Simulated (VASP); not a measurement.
# RbVF3 (Pm-3m) in VASP: further runs

Runs on RbVF3. Level: PBEsol+U. Tasks: single point.

Program: VASP 6.6.1. These are calculated values, not measurements. Logs are shortened: lines on timing, memory, paths and dates and some standing lists are left out, and cuts for length are marked.

### 1 The cell of the first run

Symmetry: Pm-3m, No. 221, cubic system. Conventional cell: a = 4.182 Å, b = 4.182 Å, c = 4.182 Å, α = 90.00°, β = 90.00°, γ = 90.00°. Rb (site symmetry m-3m) has 12 F at 2.96 Å and 8 V at 3.62 Å within 3.9 Å. Within 2.8 Å of V (site symmetry m-3m) lie 6 F at 2.09 Å. Within 2.8 Å of F (site symmetry 4/mmm) lie 2 V at 2.09 Å.

### 2 Single point, PBEsol+U, collinear spin, ferromagnetic start

File INCAR:

```
PREC = Accurate ; ENCUT = 520
EDIFF = 1E-6 ; ISMEAR = 0
SIGMA = 0.05 ; LREAL = F
LASPH = T ; NELM = 150
ALGO = Normal ; ISIF = 2
LWAVE = F ; LCHARG = T
ISPIN = 2 ; MAGMOM = 0 2.24 0.03 0.03 0.03
LORBIT = 11 ; LMAXMIX = 4
LDAU = T ; LDAUTYPE = 1
LDAUL = -1 2 -1 ; LDAUU = 0 4 0
LDAUJ = 0 0.9 0 ; LDAUPRINT = 1
GGA = PS ; LELF = T
LVHAR = T ; NBANDS = 34
```

File KPOINTS:

```
regular mesh
0
Gamma
  5 5 5
```

File POSCAR:

```
RbVF3
1.0
    4.1819996800      0.0000000000      0.0000000000
    0.0000000000      4.1819996800      0.0000000000
    0.0000000000      0.0000000000      4.1819996800
Rb V F
1 1 3
Direct
    0.0000000000      0.0000000000      0.0000000000
    0.5000000000      0.5000000000      0.5000000000
    0.5000000000      0.5000000000      0.0000000000
    0.0000000000      0.5000000000      0.5000000000
    0.5000000000      0.0000000000      0.5000000000
```

Potentials or basis: VASP PAW PBE potentials, release 64 (Rb_sv, V_sv, F).

The run is started by

```sh
cat potpaw_PBE.64/Rb_sv/POTCAR potpaw_PBE.64/V_sv/POTCAR potpaw_PBE.64/F/POTCAR > POTCAR
mpirun -np 1 vasp_std > vasp.out
```

OUTCAR:

```text
PREC = Accurate
   ENCUT = 520
   EDIFF = 1E-6
   ISMEAR = 0
   LREAL = F
   LASPH = T
   NELM = 150
   ISIF = 2
   ISPIN = 2
   LORBIT = 11
   GGA = PS

 ion  position               nearest neighbor table
   1  0.000  0.000  0.000-   3 2.96   4 2.96   5 2.96   4 2.96   5 2.96   3 2.96   4 2.96   4 2.96
                             3 2.96   5 2.96   5 2.96   3 2.96   2 3.62   2 3.62   2 3.62   2 3.62
   2  0.500  0.500  0.500-   3 2.09   4 2.09   5 2.09   3 2.09   5 2.09   4 2.09   1 3.62   1 3.62
                             1 3.62   1 3.62   1 3.62   1 3.62   1 3.62   1 3.62
   3  0.500  0.500  0.000-   2 2.09   2 2.09   1 2.96   1 2.96   1 2.96   1 2.96
   4  0.000  0.500  0.500-   2 2.09   2 2.09   1 2.96   1 2.96   1 2.96   1 2.96
   5  0.500  0.000  0.500-   2 2.09   2 2.09   1 2.96   1 2.96   1 2.96   1 2.96

  LATTYP: Found a simple cubic cell.
 ALAT       =     4.1819996800

  Lattice vectors:

 A1 = (   4.1819996800,   0.0000000000,   0.0000000000)
 A2 = (   0.0000000000,   4.1819996800,   0.0000000000)
 A3 = (   0.0000000000,   0.0000000000,   4.1819996800)

Analysis of symmetry for initial positions (statically):
=====================================================================
 Subroutine PRICEL returns:
 Original cell was already a primitive cell.

 Routine SETGRP: Setting up the symmetry group for a
 simple cubic supercell.

 Subroutine GETGRP returns: Found 48 space group operations
 (whereof 48 operations were pure point group operations)
 out of a pool of 48 trial point group operations.

The static configuration has the point symmetry O_h .

Analysis of symmetry for dynamics (positions and initial velocities):
=====================================================================
 Subroutine PRICEL returns:
 Original cell was already a primitive cell.

 Routine SETGRP: Setting up the symmetry group for a
 simple cubic supercell.

 Subroutine GETGRP returns: Found 48 space group operations
 (whereof 48 operations were pure point group operations)
 out of a pool of 48 trial point group operations.

The dynamic configuration has the point symmetry O_h .

Analysis of structural, dynamic, and magnetic symmetry:
=====================================================================
 Subroutine PRICEL returns:
 Original cell was already a primitive cell.

 Routine SETGRP: Setting up the symmetry group for a
 simple cubic supercell.

 Subroutine GETGRP returns: Found 48 space group operations
 (whereof 48 operations were pure point group operations)
 out of a pool of 48 trial point group operations.

The overall configuration has the point symmetry O_h .

 Subroutine INISYM returns: Found 48 space group operations
 (whereof 48 operations are pure point group operations),
 and found     1 'primitive' translations

----------------------------------------------------------------------------------------

                                     Primitive cell

  volume of cell :      73.1395

  direct lattice vectors                    reciprocal lattice vectors
     4.181999680  0.000000000  0.000000000     0.239120057  0.000000000  0.000000000
     0.000000000  4.181999680  0.000000000     0.000000000  0.239120057  0.000000000
     0.000000000  0.000000000  4.181999680     0.000000000  0.000000000  0.239120057

  length of vectors
     4.181999680  4.181999680  4.181999680     0.239120057  0.239120057  0.239120057

  position of ions in fractional coordinates (direct lattice)
     0.000000000  0.000000000  0.000000000
     0.500000000  0.500000000  0.500000000
     0.500000000  0.500000000  0.000000000
     0.000000000  0.500000000  0.500000000
     0.500000000  0.000000000  0.500000000

  ion indices of the primitive-cell ions
   primitive index   ion index
                 1           1
                 2           2
                 3           3
                 4           4
                 5           5

----------------------------------------------------------------------------------------

[... 80 lines left out ...]
   angular momentum for each species LDAUL =    -1    2   -1
   U (eV)           for each species LDAUU =   0.0  4.0  0.0
   J (eV)           for each species LDAUJ =   0.0  0.9  0.0
   GGA     = PS    functional components
   LHFCALC =     F    Hartree Fock is set to
   AEXX    =    0.0000 exact exchange contribution
   IVDW    =     0    specifies the selected vdW correction
   LEPSILON=     F    determine dielectric tensor
   LRPA    =     F    only Hartree local field effects (RPA)
 spin polarized calculation
 Gauss-broadening in eV      SIGMA  =   0.05
  energy-cutoff  :      520.00
  volume of cell :       73.14
 maximum number of plane-waves:      1975
 NGX is ok and might be reduce to    32
   NGX = 15   NGY = 15   NGZ = 15

atom =   2  type =  2  l = 2

 onsite density matrix

spin component  1

  0.9139 -0.0000  0.0000 -0.0000  0.0000
 -0.0000  0.9139  0.0000 -0.0000 -0.0000
  0.0000  0.0000  0.0872  0.0000 -0.0000
 -0.0000 -0.0000  0.0000  0.9139  0.0000
  0.0000 -0.0000 -0.0000  0.0000  0.0872

spin component  2

  0.0173  0.0000  0.0000  0.0000  0.0000
  0.0000  0.0173  0.0000  0.0000  0.0000
  0.0000  0.0000  0.0822 -0.0000 -0.0000
  0.0000  0.0000 -0.0000  0.0173 -0.0000
  0.0000  0.0000 -0.0000 -0.0000  0.0822

 occupancies and eigenvectors

  o =  0.0173  v =  0.0000  0.0000  0.0000  0.0000  0.0000  0.0000 -0.4441 -0.0000 -0.8960 -0.0000      0.0000  0.0000  0.0000  0.0000  0.0000  0.0000  0.0000  0.0000  0.0000  0.0000
  o =  0.0173  v =  0.0000  0.0000  0.0000  0.0000  0.0000  0.0000  0.8960  0.0000 -0.4441 -0.0000      0.0000  0.0000  0.0000  0.0000  0.0000  0.0000  0.0000  0.0000  0.0000  0.0000
  o =  0.0173  v =  0.0000  0.0000  0.0000  0.0000  0.0000  1.0000  0.0000  0.0000  0.0000  0.0000      0.0000  0.0000  0.0000  0.0000  0.0000  0.0000  0.0000  0.0000  0.0000  0.0000
  o =  0.0822  v =  0.0000  0.0000  0.0000  0.0000  0.0000  0.0000 -0.0000 -0.0158  0.0000 -0.9999      0.0000  0.0000  0.0000  0.0000  0.0000  0.0000  0.0000  0.0000  0.0000  0.0000
  o =  0.0822  v =  0.0000  0.0000  0.0000  0.0000  0.0000  0.0000  0.0000  0.9999  0.0000 -0.0158      0.0000  0.0000  0.0000  0.0000  0.0000  0.0000  0.0000  0.0000  0.0000  0.0000
  o =  0.0872  v =  0.0000 -0.0000  0.0032  0.0000  1.0000  0.0000  0.0000  0.0000  0.0000  0.0000      0.0000  0.0000  0.0000  0.0000  0.0000  0.0000  0.0000  0.0000  0.0000  0.0000
  o =  0.0872  v =  0.0000 -0.0000  1.0000 -0.0000 -0.0032  0.0000  0.0000  0.0000  0.0000  0.0000      0.0000  0.0000  0.0000  0.0000  0.0000  0.0000  0.0000  0.0000  0.0000  0.0000
  o =  0.9139  v =  0.0000  0.0209 -0.0000 -0.9998 -0.0000  0.0000  0.0000  0.0000  0.0000  0.0000      0.0000  0.0000  0.0000  0.0000  0.0000  0.0000  0.0000  0.0000  0.0000  0.0000
  o =  0.9139  v =  1.0000  0.0000  0.0000  0.0000  0.0000  0.0000  0.0000  0.0000  0.0000  0.0000      0.0000  0.0000  0.0000  0.0000  0.0000  0.0000  0.0000  0.0000  0.0000  0.0000
  o =  0.9139  v =  0.0000 -0.9998 -0.0000 -0.0209 -0.0000  0.0000  0.0000  0.0000  0.0000  0.0000      0.0000  0.0000  0.0000  0.0000  0.0000  0.0000  0.0000  0.0000  0.0000  0.0000

 number of electron      42.9999988 magnetization       2.9999991

 Free energy of the ion-electron system (eV)
  ---------------------------------------------------
  ext. energy  EPLUGINS =         0.00000000
  ---------------------------------------------------
  free energy    TOTEN  =       -28.79971257 eV

  energy without entropy =      -28.79971257  energy(sigma->0) =      -28.79971257

 E-fermi :   3.5280     XC(G=0): -10.0707

 val. band max:        3.1957127192   @ k =   0.4000   0.4000   0.4000
 cond. band min:       5.6251921595   @ k =   0.0000   0.0000   0.0000
 fundamental gap:      2.4294794403
 Fermi energy:         3.5280491294

 spin component 1

 k-point     1 :       0.0000    0.0000    0.0000
  band No.  band energies     occupation
      1     -60.4730      1.00000
      2     -34.5102      1.00000
      3     -34.5101      1.00000
      4     -34.5100      1.00000
      5     -23.3710      1.00000
      6     -20.8368      1.00000
[... 349 lines left out ...]
     32      13.1367      0.00000
     33      14.1722      0.00000
 Fermi energy:         3.5280491294

 spin component 2

 k-point     1 :       0.0000    0.0000    0.0000
  band No.  band energies     occupation
      1     -57.8306      1.00000
      2     -31.8984      1.00000
      3     -31.8984      1.00000
      4     -31.8984      1.00000
      5     -23.3671      1.00000
      6     -20.7727      1.00000
[... 349 lines left out ...]
     32      14.1137      0.00000
     33      14.4301      0.00000
 [bands above 33 left out]

------------------------ aborting loop because EDIFF is reached ----------------------------------------

  FORCE on cell =-STRESS in cart. coord.  units (eV):
  Direction    XX          YY          ZZ          XY          YZ          ZX
  --------------------------------------------------------------------------------------
  -------------------------------------------------------------------------------------
  Total        0.3197301      0.3197301      0.3197301      0.0000000     -0.0000000      0.0000000
  in kB        7.0039354      7.0039354      7.0039354      0.0000000     -0.0000000      0.0000000
  external PRESSURE =       7.0039354 kB  Pullay stress =       0.0000000 kB

 VOLUME and BASIS-vectors are now :
 -----------------------------------------------------------------------------
  energy-cutoff  :      520.00
  volume of cell :       73.14
      direct lattice vectors                 reciprocal lattice vectors
     4.181999680  0.000000000  0.000000000     0.239120057  0.000000000  0.000000000
     0.000000000  4.181999680  0.000000000     0.000000000  0.239120057  0.000000000
     0.000000000  0.000000000  4.181999680     0.000000000  0.000000000  0.239120057

 POSITION                                       TOTAL-FORCE (eV/Angst)
 -----------------------------------------------------------------------------------
      0.00000      0.00000      0.00000         0.000000      0.000000      0.000000
      2.09100      2.09100      2.09100         0.000000      0.000000      0.000000
      2.09100      2.09100      0.00000         0.000000      0.000000      0.000000
      0.00000      2.09100      2.09100         0.000000      0.000000      0.000000
      2.09100      0.00000      2.09100         0.000000      0.000000      0.000000
 -----------------------------------------------------------------------------------
    total drift:                                0.000000     -0.000000     -0.000000

  FREE ENERGIE OF THE ION-ELECTRON SYSTEM (eV)
  ---------------------------------------------------
  free  energy   TOTEN  =       -28.7997125652 eV

  energy  without entropy=      -28.7997125652  energy(sigma->0) =      -28.79971257

 total charge

# of ion       s       p       d       tot
------------------------------------------
    1        1.936   5.359   0.026   7.321
    2        2.132   6.114   3.109  11.356
    3        1.727   4.371   0.000   6.098
    4        1.727   4.371   0.000   6.098
    5        1.727   4.371   0.000   6.098
--------------------------------------------------
tot          9.250  24.586   3.135  36.971

 magnetization (x)

# of ion       s       p       d       tot
------------------------------------------
    1       -0.000   0.000   0.001   0.001
    2        0.012   0.012   2.689   2.713
    3       -0.001   0.018   0.000   0.017
    4       -0.001   0.018   0.000   0.017
    5       -0.001   0.018   0.000   0.017
--------------------------------------------------
tot          0.010   0.067   2.690   2.767
```

Wall time 27 s (1 thread of Intel Xeon 6975P-C (Granite Rapids), shared host); peak memory 0.21 GiB.

What came out:

```
Free energy                                           : -28.7997 eV
Pressure                                              : 0.7 GPa
Band gap on the k mesh                                : 2.43 eV (least direct gap 3.52 eV)
Net moment                                            : 3.00 μB per cell
Site moments                                          : Rb +0.00; V +2.71; F +0.02 μB
Valence electrons inside the program's atomic spheres : Rb 7.32; V 11.36; F 6.10
```

Eigenvalues of the final occupation matrices:
```
    site  spin  trace               eigenvalues
site 2 d     1   2.92  0.09 0.09 0.91 0.91 0.91
site 2 d     2   0.22  0.02 0.02 0.02 0.08 0.08
```

Caveat: the PAW data sets were made with another functional, which shifts forces and pressure a little; an odd mesh through Γ misses points on the zone boundary, where band edges can lie. The state reached can hang on the start; a lower one may exist.

### 3 Single point, PBEsol+U, collinear spin, ferromagnetic start

File INCAR:

```
  PREC = Accurate
  ENCUT = 520
  EDIFF = 1E-6
  ISMEAR = 0
  SIGMA = 0.05
  LREAL = F
  LASPH = T
  NELM = 150
  ALGO = Normal
  ISIF = 2
  LWAVE = F
  LCHARG = T
  ISPIN = 2
  MAGMOM = 0 2.26 0.02 0.02 0.02
  LORBIT = 11
  NUPDOWN = 2.7
  LMAXMIX = 4
  LDAU = T
  LDAUTYPE = 1
  LDAUL = -1 2 -1
  LDAUU = 0 4 0
  LDAUJ = 0 0.9 0
  LDAUPRINT = 1
  GGA = PS
  LELF = T
  LVHAR = T
  NBANDS = 34
```

File KPOINTS:

```
Automatic mesh
0
Gamma
  5 5 5
```

POSCAR is that of step 2.

Potentials or basis: VASP PAW PBE potentials, release 64 (Rb_sv, V_sv, F).

The run is started by

```sh
cat potpaw_PBE.64/Rb_sv/POTCAR potpaw_PBE.64/V_sv/POTCAR potpaw_PBE.64/F/POTCAR > POTCAR
mpirun -np 1 vasp_std > vasp.out
```

Wall time 26 s (1 thread of Intel Xeon 6975P-C (Granite Rapids), shared host); peak memory 0.22 GiB.

It converged, with:

| Quantity | Value |
| --- | --- |
| Free energy | -28.2356 eV |
| Pressure | 0.9 GPa |
| Net moment | 2.70 μB per cell |
| Site moments | Rb -0.01; V +2.51; F +0.01 μB |
| Valence electrons inside the program's atomic spheres | Rb 7.32; V 11.32; F 6.09 |

Eigenvalues of the final occupation matrices:
```
    site  spin  trace               eigenvalues
site 2 d     1   2.80  0.09 0.09 0.87 0.87 0.87
site 2 d     2   0.29  0.02 0.02 0.02 0.12 0.12
```

Caveat: the PAW data sets were made with another functional, which shifts forces and pressure a little; the total moment is fixed, so each spin has its own Fermi level.

### 4 Single point, PBEsol+U, collinear spin, ferromagnetic start

File INCAR:

```
SYSTEM = RbVF3
PREC = Accurate
ENCUT = 520
EDIFF = 1E-6
ISMEAR = 0
SIGMA = 0.05
LREAL = .False.
LASPH = .True.
NELM = 150
ALGO = Normal
ISIF = 2
LWAVE = .False.
LCHARG = .False.
ISPIN = 2
MAGMOM = 0 0.75 0 0 0
LORBIT = 11
NUPDOWN = 0.75
LMAXMIX = 4
LDAU = .True.
LDAUTYPE = 1
LDAUL = -1 2 -1
LDAUU = 0 4 0
LDAUJ = 0 0.9 0
LDAUPRINT = 1
GGA = PS
NBANDS = 34
```

File KPOINTS:

```
Automatic mesh
0
Gamma
  5 5 5
  0 0 0
```

POSCAR is that of step 3.

The run is started by

```sh
cat potpaw_PBE.64/Rb_sv/POTCAR potpaw_PBE.64/V_sv/POTCAR potpaw_PBE.64/F/POTCAR > POTCAR
mpirun -np 1 vasp_std > vasp.out
```

It took 25 s on 1 thread of Intel Xeon 6975P-C (Granite Rapids), shared host; peak memory 0.22 GiB.

It converged, with:

| Item | Value |
| --- | --- |
| Free energy | -25.4474 eV |
| Pressure | -3.3 GPa |
| Net moment | 0.75 μB per cell |
| Site moments | Rb -0.00; V +0.70; F +0.01 μB |
| Valence electrons inside the program's atomic spheres | Rb 7.32; V 11.31; F 6.08 |

Eigenvalues of the final occupation matrices:
```csv
site,spin,trace,eigenvalues
site 2 d,1,1.89,0.09 0.09 0.57 0.57 0.57
site 2 d,2,1.19,0.09 0.09 0.34 0.34 0.34
```

Caveat: the cell stands under tension; the PAW data sets were made with another functional, which shifts forces and pressure a little; the total moment is fixed, so each spin has its own Fermi level. The state reached can hang on the start; a lower one may exist.

### 5 Single point, PBEsol+U, collinear spin, zero start

File INCAR:

```
SYSTEM = RbVF3
ALGO     = Normal         ! electronic algorithm
EDIFF    = 1E-6           ! SCF threshold, eV
ENCUT    = 520            ! plane-wave cutoff, eV
GGA      = PS             ! functional
ISIF     = 2              ! what is computed and relaxed
ISMEAR   = 0              ! smearing method
ISPIN    = 2              ! spin polarisation
LASPH    = .True.         ! aspherical terms in the spheres
LCHARG   = .False.        ! write CHGCAR
LDAU     = .True.         ! DFT+U
LDAUJ    = 0 0.9 0      
LDAUL    = -1 2 -1        ! shell
LDAUPRINT= 1            
LDAUTYPE = 1            
LDAUU    = 0 4 0          ! U, eV
LMAXMIX  = 4              ! l up to which the mixer works
LORBIT   = 11             ! projections on sites
LREAL    = .False.        ! projectors in reciprocal space
LWAVE    = .False.        ! write WAVECAR
MAGMOM   = 0 0 0 0 0      ! initial moments
NBANDS   = 34             ! bands
NELM     = 150            ! most SCF steps
NUPDOWN  = 0.0            ! fixed moment
PREC     = Accurate       ! precision mode
SIGMA    = 0.05           ! smearing width, eV
```

File KPOINTS:

```
k-points
0
Gamma
  5 5 5
  0 0 0
```

POSCAR is that of step 4.

The run is started by

```sh
cat potpaw_PBE.64/Rb_sv/POTCAR potpaw_PBE.64/V_sv/POTCAR potpaw_PBE.64/F/POTCAR > POTCAR
mpirun -np 1 vasp_std > vasp.out
```

Wall time 22 s (1 thread of Intel Xeon 6975P-C (Granite Rapids), shared host); peak memory 0.22 GiB.

Results (log left out):

```yaml
Free_energy: -25.2135 eV
Pressure: -3.6 GPa
Net_moment: 0.00 μB per cell
Valence_electrons_inside_the_program's_atomic_spheres: Rb 7.32; V 11.30; F 6.08
```

Eigenvalues of the final occupation matrices:
| site | spin | trace | eigenvalues |
| --- | --- | --- | --- |
| site 2 d | 1 | 1.54 | 0.09 0.09 0.46 0.46 0.46 |
| site 2 d | 2 | 1.54 | 0.09 0.09 0.46 0.46 0.46 |

Caveat: the cell stands under tension; the PAW data sets were made with another functional, which shifts forces and pressure a little; the total moment is fixed, so each spin has its own Fermi level.

(Continued in part 2 of 2.)
